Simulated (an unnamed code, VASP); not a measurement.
# Cross-check of Ba2CuP2O8 between VASP and the unnamed code, part 2 of 2

Aim: how closely do two programs agree when they are given the same cell, functional and k mesh?

VASP 6.6.1 and the unnamed code.

So far. Step 2 (unnamed code: single point, PBE, DFT+U): The run ends at a pressure of 3.87 GPa, with forces up to 0.95 eV/Å.

### 3. VASP: single point, PBE, DFT+U

Level of this step: PBE, DFT+U (Cu d 6 eV), spin-polarised from a ferromagnetic start (one magnetic atom a cell); plane waves and PAW (Ba_sv, Cu, P, O) (VASP).

The same cell, functional, mesh and smearing now go to VASP, with its own data sets and cutoff.

Lines of VASP's logs that name or quote its potential files are left out.

INCAR reads:

```
SYSTEM = Ba2CuP2O8
PREC = Normal
ENCUT = 480
EDIFF = 1E-06
NELM = 150
ISMEAR = -1
SIGMA = 0.02
LREAL = .FALSE.
ALGO = Normal
GGA = PE
NBANDS = 53
ISPIN = 2
MAGMOM = 0 0 1 0 0 0 0 0 0 0 0 0 0
LDAU = .TRUE.
LDAUTYPE = 2
LDAUL = -1 2 -1 -1
LDAUU = 0 6 0 0
LDAUJ = 0 0 0 0
LDAUPRINT = 1
LASPH = .TRUE.
LMAXMIX = 4
LORBIT = 11
LWAVE = .FALSE.
LCHARG = .TRUE.
KPAR = 4
AMIX = 0.2
BMIX = 1E-04
AMIX_MAG = 0.8
BMIX_MAG = 1E-04
```

POSCAR reads:

```
Ba2CuP2O8
1.0
    6.1174097331     -2.5716895800      0.0000000000
    6.1174097331      2.5716895800      0.0000000000
   -1.8716624189      0.0000000000      6.6578749769
Ba Cu P O
2 1 2 8
Direct
    0.8264120300      0.8264120300      0.7848470100
    0.1735879700      0.1735879700      0.2151529900
    0.5000000000      0.5000000000      0.5000000000
    0.8672678600      0.8672678600      0.2986110000
    0.1327321400      0.1327321400      0.7013890000
    0.8775571000      0.3648369700      0.5631354200
    0.6351630300      0.1224429000      0.4368645800
    0.1224429000      0.6351630300      0.4368645800
    0.3648369700      0.8775571000      0.5631354200
    0.7457155000      0.7457155000      0.1594623700
    0.0468586300      0.0468586300      0.8229368000
    0.9531413700      0.9531413700      0.1770632000
    0.2542845000      0.2542845000      0.8405376300
```

KPOINTS reads:

```
Automatic mesh
0
Gamma
6 6 4
0 0 0
```

The projector-augmented-wave data sets are Ba_sv, Cu, P and O (PBE family, release 64).

The run is started by

```
$ mpirun -np 4 vasp_std
```

Numbers of over 12 decimals in the logs are rounded to 6 here.

Output:

```text
[banner, memory and clock lines left out]
running    4 mpi-ranks, on    1 nodes
 distrk:  each k-point on    1 cores,    4 groups
 distr:  one band on    1 cores,    1 groups

 POSCAR found type information on POSCAR BaCuP O
 POSCAR found :  4 types and      13 ions
 LDA part: xc-table for (Slater+PW92), standard interpolation
 POSCAR, INCAR and KPOINTS ok, starting setup
 FFT: planning ... GRIDC
 FFT: planning ... GRID_SOFT
 FFT: planning ... GRID
 WAVECAR not read
 entering main loop
       N       E                     dE             d eps       ncg     rms          rms(c)
DAV:   1     0.955471884135E+03    0.95547E+03   -0.41045E+04  9964   0.159E+03
DAV:   2     0.271171013525E+02   -0.92835E+03   -0.88343E+03 11887   0.412E+02
DAV:   3    -0.953498317847E+02   -0.12247E+03   -0.12108E+03 12527   0.171E+02
DAV:   4    -0.101018499963E+03   -0.56687E+01   -0.56505E+01 14992   0.368E+01
DAV:   5    -0.101233539006E+03   -0.21504E+00   -0.21491E+00 15147   0.566E+00    0.353E+01
DAV:   6    -0.905466212598E+02    0.10687E+02   -0.26120E+01 14379   0.437E+01    0.241E+01
DAV:   7    -0.881747686901E+02    0.23719E+01   -0.19766E+01 14784   0.616E+01    0.123E+01
DAV:   8    -0.882233874774E+02   -0.48619E-01   -0.41553E+00 14211   0.417E+01    0.536E+00
DAV:   9    -0.883301418110E+02   -0.10675E+00   -0.51408E-01 15136   0.164E+01    0.208E+00
DAV:  10    -0.883239656448E+02    0.61762E-02   -0.28432E-01 14920   0.175E+01    0.981E-01
DAV:  11    -0.883299843874E+02   -0.60187E-02   -0.97772E-02 14496   0.347E+00    0.600E-01
DAV:  12    -0.883306124987E+02   -0.62811E-03   -0.74060E-03 15944   0.164E+00    0.304E-01
DAV:  13    -0.883317368672E+02   -0.11244E-02   -0.35178E-03 14200   0.470E-01    0.631E-02
DAV:  14    -0.883316556021E+02    0.81265E-04   -0.46622E-04 14712   0.353E-01    0.472E-02
DAV:  15    -0.883316997428E+02   -0.44141E-04   -0.19593E-04 15392   0.284E-01    0.256E-02
DAV:  16    -0.883317027396E+02   -0.29968E-05   -0.44776E-05 15464   0.580E-02    0.147E-02
DAV:  17    -0.883317079475E+02   -0.52079E-05   -0.12229E-05 13920   0.223E-02    0.744E-03
DAV:  18    -0.883317090452E+02   -0.10977E-05   -0.50615E-06 12440   0.217E-02    0.632E-03
DAV:  19    -0.883317093721E+02   -0.32694E-06   -0.40486E-06 10720   0.140E-02
   1 F= -.88331709E+02 E0= -.88331709E+02  d E =-.321107E-11  mag=     1.0000
```

OUTCAR, selected parts (step 3):

```text
ion  position               nearest neighbor table
   1  0.826  0.826  0.785-  11 2.64  12 2.74  13 2.78  13 2.78   6 2.88   9 2.88   8 2.93   7 2.93
                            10 3.01   5 3.44   5 3.44   4 3.45   4 3.53   2 4.48   2 4.65   2 4.65
   2  0.174  0.174  0.215-  12 2.64  11 2.74  10 2.78  10 2.78   7 2.88   8 2.88   6 2.93   9 2.93
                            13 3.01   4 3.44   4 3.44   5 3.45   5 3.53   1 4.48   1 4.65   1 4.65
   3  0.500  0.500  0.500-   6 1.94   7 1.94   8 1.94   9 1.94
   4  0.867  0.867  0.299-  12 1.51  10 1.54   7 1.56   8 1.56   2 3.44   2 3.44   1 3.45   1 3.53

  LATTYP: Found a base centered monoclinic cell.
 ALAT       =    12.2348194662
 B/A-ratio  =     0.4203886436
 C/A-ratio  =     0.5652681673
 COS(beta)  =    -0.2706296810

 Subroutine GETGRP returns: Found  4 space group operations
 (whereof  4 operations were pure point group operations)

The static configuration has the point symmetry C_2h.

 Found     47 irreducible k-points:

   k-points           NKPTS =     47   k-points in BZ     NKDIM =     47   number of bands    NBANDS=     53

   dimension x,y,z NGX =    36 NGY =   36 NGZ =   40
   dimension x,y,z NGXF=    72 NGYF=   72 NGZF=   80

   ENCUT  =  480.0 eV  35.28 Ry    5.94 a.u.  11.85 11.85 12.35*2*pi/ulx,y,z

   NELECT =      89.0000    total number of electrons

 k-points in reciprocal lattice and weights: Automatic mesh
   0.00000000  0.00000000  0.00000000       0.007
   0.16666667  0.00000000  0.00000000       0.028
   0.33333333  0.00000000  0.00000000       0.028
   0.50000000  0.00000000  0.00000000       0.014
   0.16666667  0.16666667  0.00000000       0.014
   0.33333333  0.16666667  0.00000000       0.028
   0.50000000  0.16666667 -0.00000000       0.028
  -0.33333333  0.16666667 -0.00000000       0.028
  -0.16666667  0.16666667  0.00000000       0.014
[...]
-0.33333333  0.33333333  0.50000000       0.014
   0.50000000  0.50000000  0.50000000       0.007

atom =   3  type =  2  l = 2

 onsite density matrix

spin component  1

  1.0285  0.0171  0.0000  0.0000  0.0000
  0.0171  0.9826  0.0000  0.0000  0.0000
  0.0000  0.0000  0.9692  0.0056  0.0004
  0.0000  0.0000  0.0056  0.9754  0.0031
  0.0000  0.0000  0.0004  0.0031  0.9817

spin component  2

  0.3860 -0.2127  0.0000  0.0000  0.0000
 -0.2127  0.8990  0.0000  0.0000  0.0000
  0.0000  0.0000  0.9656  0.0072  0.0004
  0.0000  0.0000  0.0072  0.9732  0.0034
  0.0000  0.0000  0.0004  0.0034  0.9811

 occupancies and eigenvectors

  o =  0.3093  v =  0.0000  0.0000  0.0000  0.0000  0.0000 -0.9407 -0.3393  0.0000  0.0000  0.0000      0.0000  0.0000  0.0000  0.0000  0.0000  0.0000  0.0000  0.0000  0.0000  0.0000
  o =  0.9611  v =  0.0000  0.0000  0.0000  0.0000  0.0000  0.0000  0.0000  0.8473 -0.5259  0.0740      0.0000  0.0000  0.0000  0.0000  0.0000  0.0000  0.0000  0.0000  0.0000  0.0000
  o =  0.9658  v =  0.0000  0.0000  0.8495 -0.5221  0.0765  0.0000  0.0000  0.0000  0.0000  0.0000      0.0000  0.0000  0.0000  0.0000  0.0000  0.0000  0.0000  0.0000  0.0000  0.0000
[...]
o =  0.9835  v =  0.0000  0.0000  0.2101  0.4675  0.8587  0.0000  0.0000  0.0000  0.0000  0.0000      0.0000  0.0000  0.0000  0.0000  0.0000  0.0000  0.0000  0.0000  0.0000  0.0000
  o =  1.0342  v = -0.9491 -0.3149  0.0000  0.0000  0.0000  0.0000  0.0000  0.0000  0.0000  0.0000      0.0000  0.0000  0.0000  0.0000  0.0000  0.0000  0.0000  0.0000  0.0000  0.0000

 average (electrostatic) potential at core
       1 -35.9037       2 -35.9037       3 -69.2450       4 -87.5152       5 -87.5152
       6 -72.9651       7 -72.9651       8 -72.9651       9 -72.9651      10 -72.3938
      11 -72.3729      12 -72.3729      13 -72.3938

 E-fermi :   1.5232

 spin component 1
 k-point     1 :       0.0000    0.0000    0.0000
  band No.  band energies     occupation
    ...
     41       0.4212      1.00000
     42       0.4239      1.00000
     43       0.5144      1.00000
     44       0.7044      1.00000
     45       0.9009      1.00000
     46       5.4527      0.00000
     47       6.9678      0.00000
     48       7.9141      0.00000
     49       8.3227      0.00000
     50       8.3625      0.00000
    ...

 k-point     2 :       0.1667    0.0000    0.0000
  band No.  band energies     occupation
    ...
     41       0.3384      1.00000
     42       0.3790      1.00000
     43       0.4542      1.00000
     44       0.6510      1.00000
     45       0.8438      1.00000
     46       5.8235      0.00000
     47       7.1343      0.00000
     48       7.8507      0.00000
     49       8.0753      0.00000
     50       8.2292      0.00000
    ...

 k-point     3 :       0.3333    0.0000    0.0000
  band No.  band energies     occupation
    ...
     41       0.2191      1.00000
     42       0.3100      1.00000
     43       0.3893      1.00000
     44       0.4672      1.00000
     45       0.8516      1.00000
     46       6.5857      0.00000
     47       7.3639      0.00000
     48       7.6872      0.00000
     49       7.8525      0.00000
     50       7.9746      0.00000
    ...

 k-point     4 :       0.5000    0.0000    0.0000
  band No.  band energies     occupation
    ...
     41       0.1879      1.00000
     42       0.2085      1.00000
     43       0.3252      1.00000
     44       0.5065      1.00000
     45       0.8231      1.00000
     46       6.8491      0.00000
     47       7.3396      0.00000
     48       7.6367      0.00000
     49       7.8314      0.00000
     50       8.1892      0.00000
    ...

 k-point     5 :       0.1667    0.1667    0.0000
  band No.  band energies     occupation
    ...
     41       0.3331      1.00000
     42       0.4887      1.00000
     43       0.5228      1.00000
     44       0.7501      1.00000
     45       0.9490      1.00000
     46       5.6520      0.00000
     47       7.0686      0.00000
     48       7.9698      0.00000
     49       8.0589      0.00000
     50       8.1993      0.00000
    ...

 k-point     6 :       0.3333    0.1667    0.0000
  band No.  band energies     occupation
    ...
     41       0.3485      1.00000
     42       0.4446      1.00000
     43       0.5511      1.00000
     44       0.6393      1.00000
     45       0.9148      1.00000
     46       6.1369      0.00000
     47       7.3067      0.00000
     48       7.7678      0.00000
     49       8.0023      0.00000
     50       8.0925      0.00000
    ...

  Total        4.9189476      4.3282154      4.4855246      0.0000000      0.0000000     -0.0569463
  in kB       37.6210603     33.1030262     34.3061577      0.0000000      0.0000000     -0.4355366
  external PRESSURE =      35.0100814 kB  Pullay stress =       0.0000000 kB

  energy-cutoff  :      480.00
  volume of cell :      209.48
      direct lattice vectors                 reciprocal lattice vectors
     6.117409733 -2.571689580  0.000000000     0.081733940 -0.194424710  0.022977053
     6.117409733  2.571689580  0.000000000     0.081733940  0.194424710  0.022977053
    -1.871662419  0.000000000  6.657874977     0.000000000  0.000000000  0.150198074

 POSITION                                       TOTAL-FORCE (eV/Angst)
 -----------------------------------------------------------------------------------
      8.64203      0.00000      5.22541        -0.005082      0.000000      0.017498
      1.72112      0.00000      1.43246         0.005082      0.000000     -0.017498
      5.18158      0.00000      3.32894         0.000000      0.000000      0.000000
     10.05197      0.00000      1.98811        -0.008412      0.000000      0.117230
      0.31119      0.00000      4.66976         0.008412      0.000000     -0.117230
      6.54623     -1.31856      3.74929         0.091049      0.479845     -0.350352
      3.81692     -1.31856      2.90859        -0.091049      0.479845      0.350352
      3.81692      1.31856      2.90859        -0.091049     -0.479845      0.350352
      6.54623      1.31856      3.74929         0.091049     -0.479845     -0.350352
      8.82523      0.00000      1.06168        -0.587414      0.000000     -0.443061
     -0.96695      0.00000      5.47901        -0.667869      0.000000      0.463366
     11.33011      0.00000      1.17886         0.667869      0.000000     -0.463366
      1.53792      0.00000      5.59619         0.587414      0.000000      0.443061
 -----------------------------------------------------------------------------------
    total drift:                                0.000000     -0.000000      0.000000

  FREE ENERGIE OF THE ION-ELECTRON SYSTEM (eV)
  ---------------------------------------------------
  free  energy   TOTEN  =       -88.3317093721 eV

  energy  without entropy=      -88.3317093721  energy(sigma->0) =      -88.33170937

 total charge
# of ion       s       p       d       tot
------------------------------------------
    1        1.998   5.643   0.234   7.874
    2        1.998   5.643   0.234   7.874
    3        0.348   0.364   9.122   9.834
    4        0.922   1.538   0.000   2.460
    5        0.922   1.538   0.000   2.460
    6        1.566   3.590   0.000   5.156
    7        1.566   3.590   0.000   5.156
    8        1.566   3.590   0.000   5.156
    9        1.566   3.590   0.000   5.156
   10        1.573   3.573   0.000   5.146
   11        1.575   3.597   0.000   5.173
   12        1.575   3.597   0.000   5.173
   13        1.573   3.573   0.000   5.146
--------------------------------------------------
tot         18.747  43.426   9.589  71.762

 magnetization (x)
# of ion       s       p       d       tot
------------------------------------------
    1       -0.000   0.000   0.000   0.000
    2       -0.000   0.000   0.000   0.000
    3       -0.002  -0.000   0.733   0.730
    4        0.000   0.002   0.000   0.002
    5        0.000   0.002   0.000   0.002
    6        0.005   0.047   0.000   0.052
    7        0.005   0.047   0.000   0.052
    8        0.005   0.047   0.000   0.052
    9        0.005   0.047   0.000   0.052
   10        0.000   0.012   0.000   0.012
   11       -0.000   0.000   0.000   0.000
   12       -0.000   0.000   0.000   0.000
   13        0.000   0.012   0.000   0.012
--------------------------------------------------
tot          0.019   0.217   0.733   0.969

[... 6 further parts left out ...]
```

The run ends at a pressure of 3.50 GPa, with forces up to 0.81 eV/Å.

### 4. Comparison

Known differences besides the PAW data sets themselves: U acts on the PAW sphere in VASP and on atomic orbitals in the unnamed code, so only states and trends compare; the data sets hold 97 valence electrons in the unnamed code (default PAW (the set named soft_2) files) and 89 in VASP; the cutoff is 420 eV in the unnamed code and 480 eV in VASP (PREC = Normal); site moments are counted in spheres of each program's own size. Total energies have different zeros and are not compared.

Compared:

```tsv
quantity	unnamed code	VASP	difference
pressure (GPa)	3.87	3.50	+0.37
gap on the k mesh (eV)	1.584	2.075	-0.491
total moment (μB)	1.00	1.00	0.00
moment on Cu3 (μB)	0.67	0.73	-0.06
moment on O8 (μB)	0.06	0.05	0.00
moment on O7 (μB)	0.06	0.05	0.00
moment on O6 (μB)	0.06	0.05	0.00
moment on O9 (μB)	0.06	0.05	0.00
```

Forces on 10 of the 13 atoms, picked by the larger force of the two programs (eV/Å; atoms numbered as in POSCAR):

```tsv
atom	unnamed code x, y, z	VASP x, y, z
P4	0.045, 0.000, 0.066	-0.008, 0.000, 0.117
P5	-0.045, 0.000, -0.066	0.008, 0.000, -0.117
O6	0.326, 0.384, -0.350	0.091, 0.480, -0.350
O7	-0.326, 0.384, 0.350	-0.091, 0.480, 0.350
O8	-0.326, -0.384, 0.350	-0.091, -0.480, 0.350
O9	0.326, -0.384, -0.350	0.091, -0.480, -0.350
O10	-0.650, 0.000, -0.456	-0.587, 0.000, -0.443
O11	-0.778, 0.000, 0.550	-0.668, 0.000, 0.463
O12	0.778, 0.000, -0.550	0.668, 0.000, -0.463
O13	0.650, 0.000, 0.456	0.587, 0.000, 0.443
```

The forces differ by 90 meV/Å r.m.s., which is 28.6 % of the r.m.s. force of 0.32 eV/Å (both taken over all components). The unnamed code's pressure holds a Pulay correction of 0.46 GPa; VASP's holds none.

### 5. Results

| Quantity | Value |
| --- | --- |
| difference in moment on Cu3 (single point, PBE, DFT+U) | -0.056 μB |

What this shows: The difference in moment on Cu3 is -0.056 μB (single point, PBE, DFT+U). How closely two codes agree says nothing of how well the functional describes the real material.

[Lines on the potential files, build, host, timing and source positions are cut from VASP's logs without a mark.]

[Logs are printed without paths, hosts, clocks, repeated set-up lines and the standing remarks that a program may print on its own settings, such as how far it seeks lower states.]

[Hosts, paths, dates, database ids (printed as entryN), source tags and the programs' standing remarks are cut or masked in the printed files.]
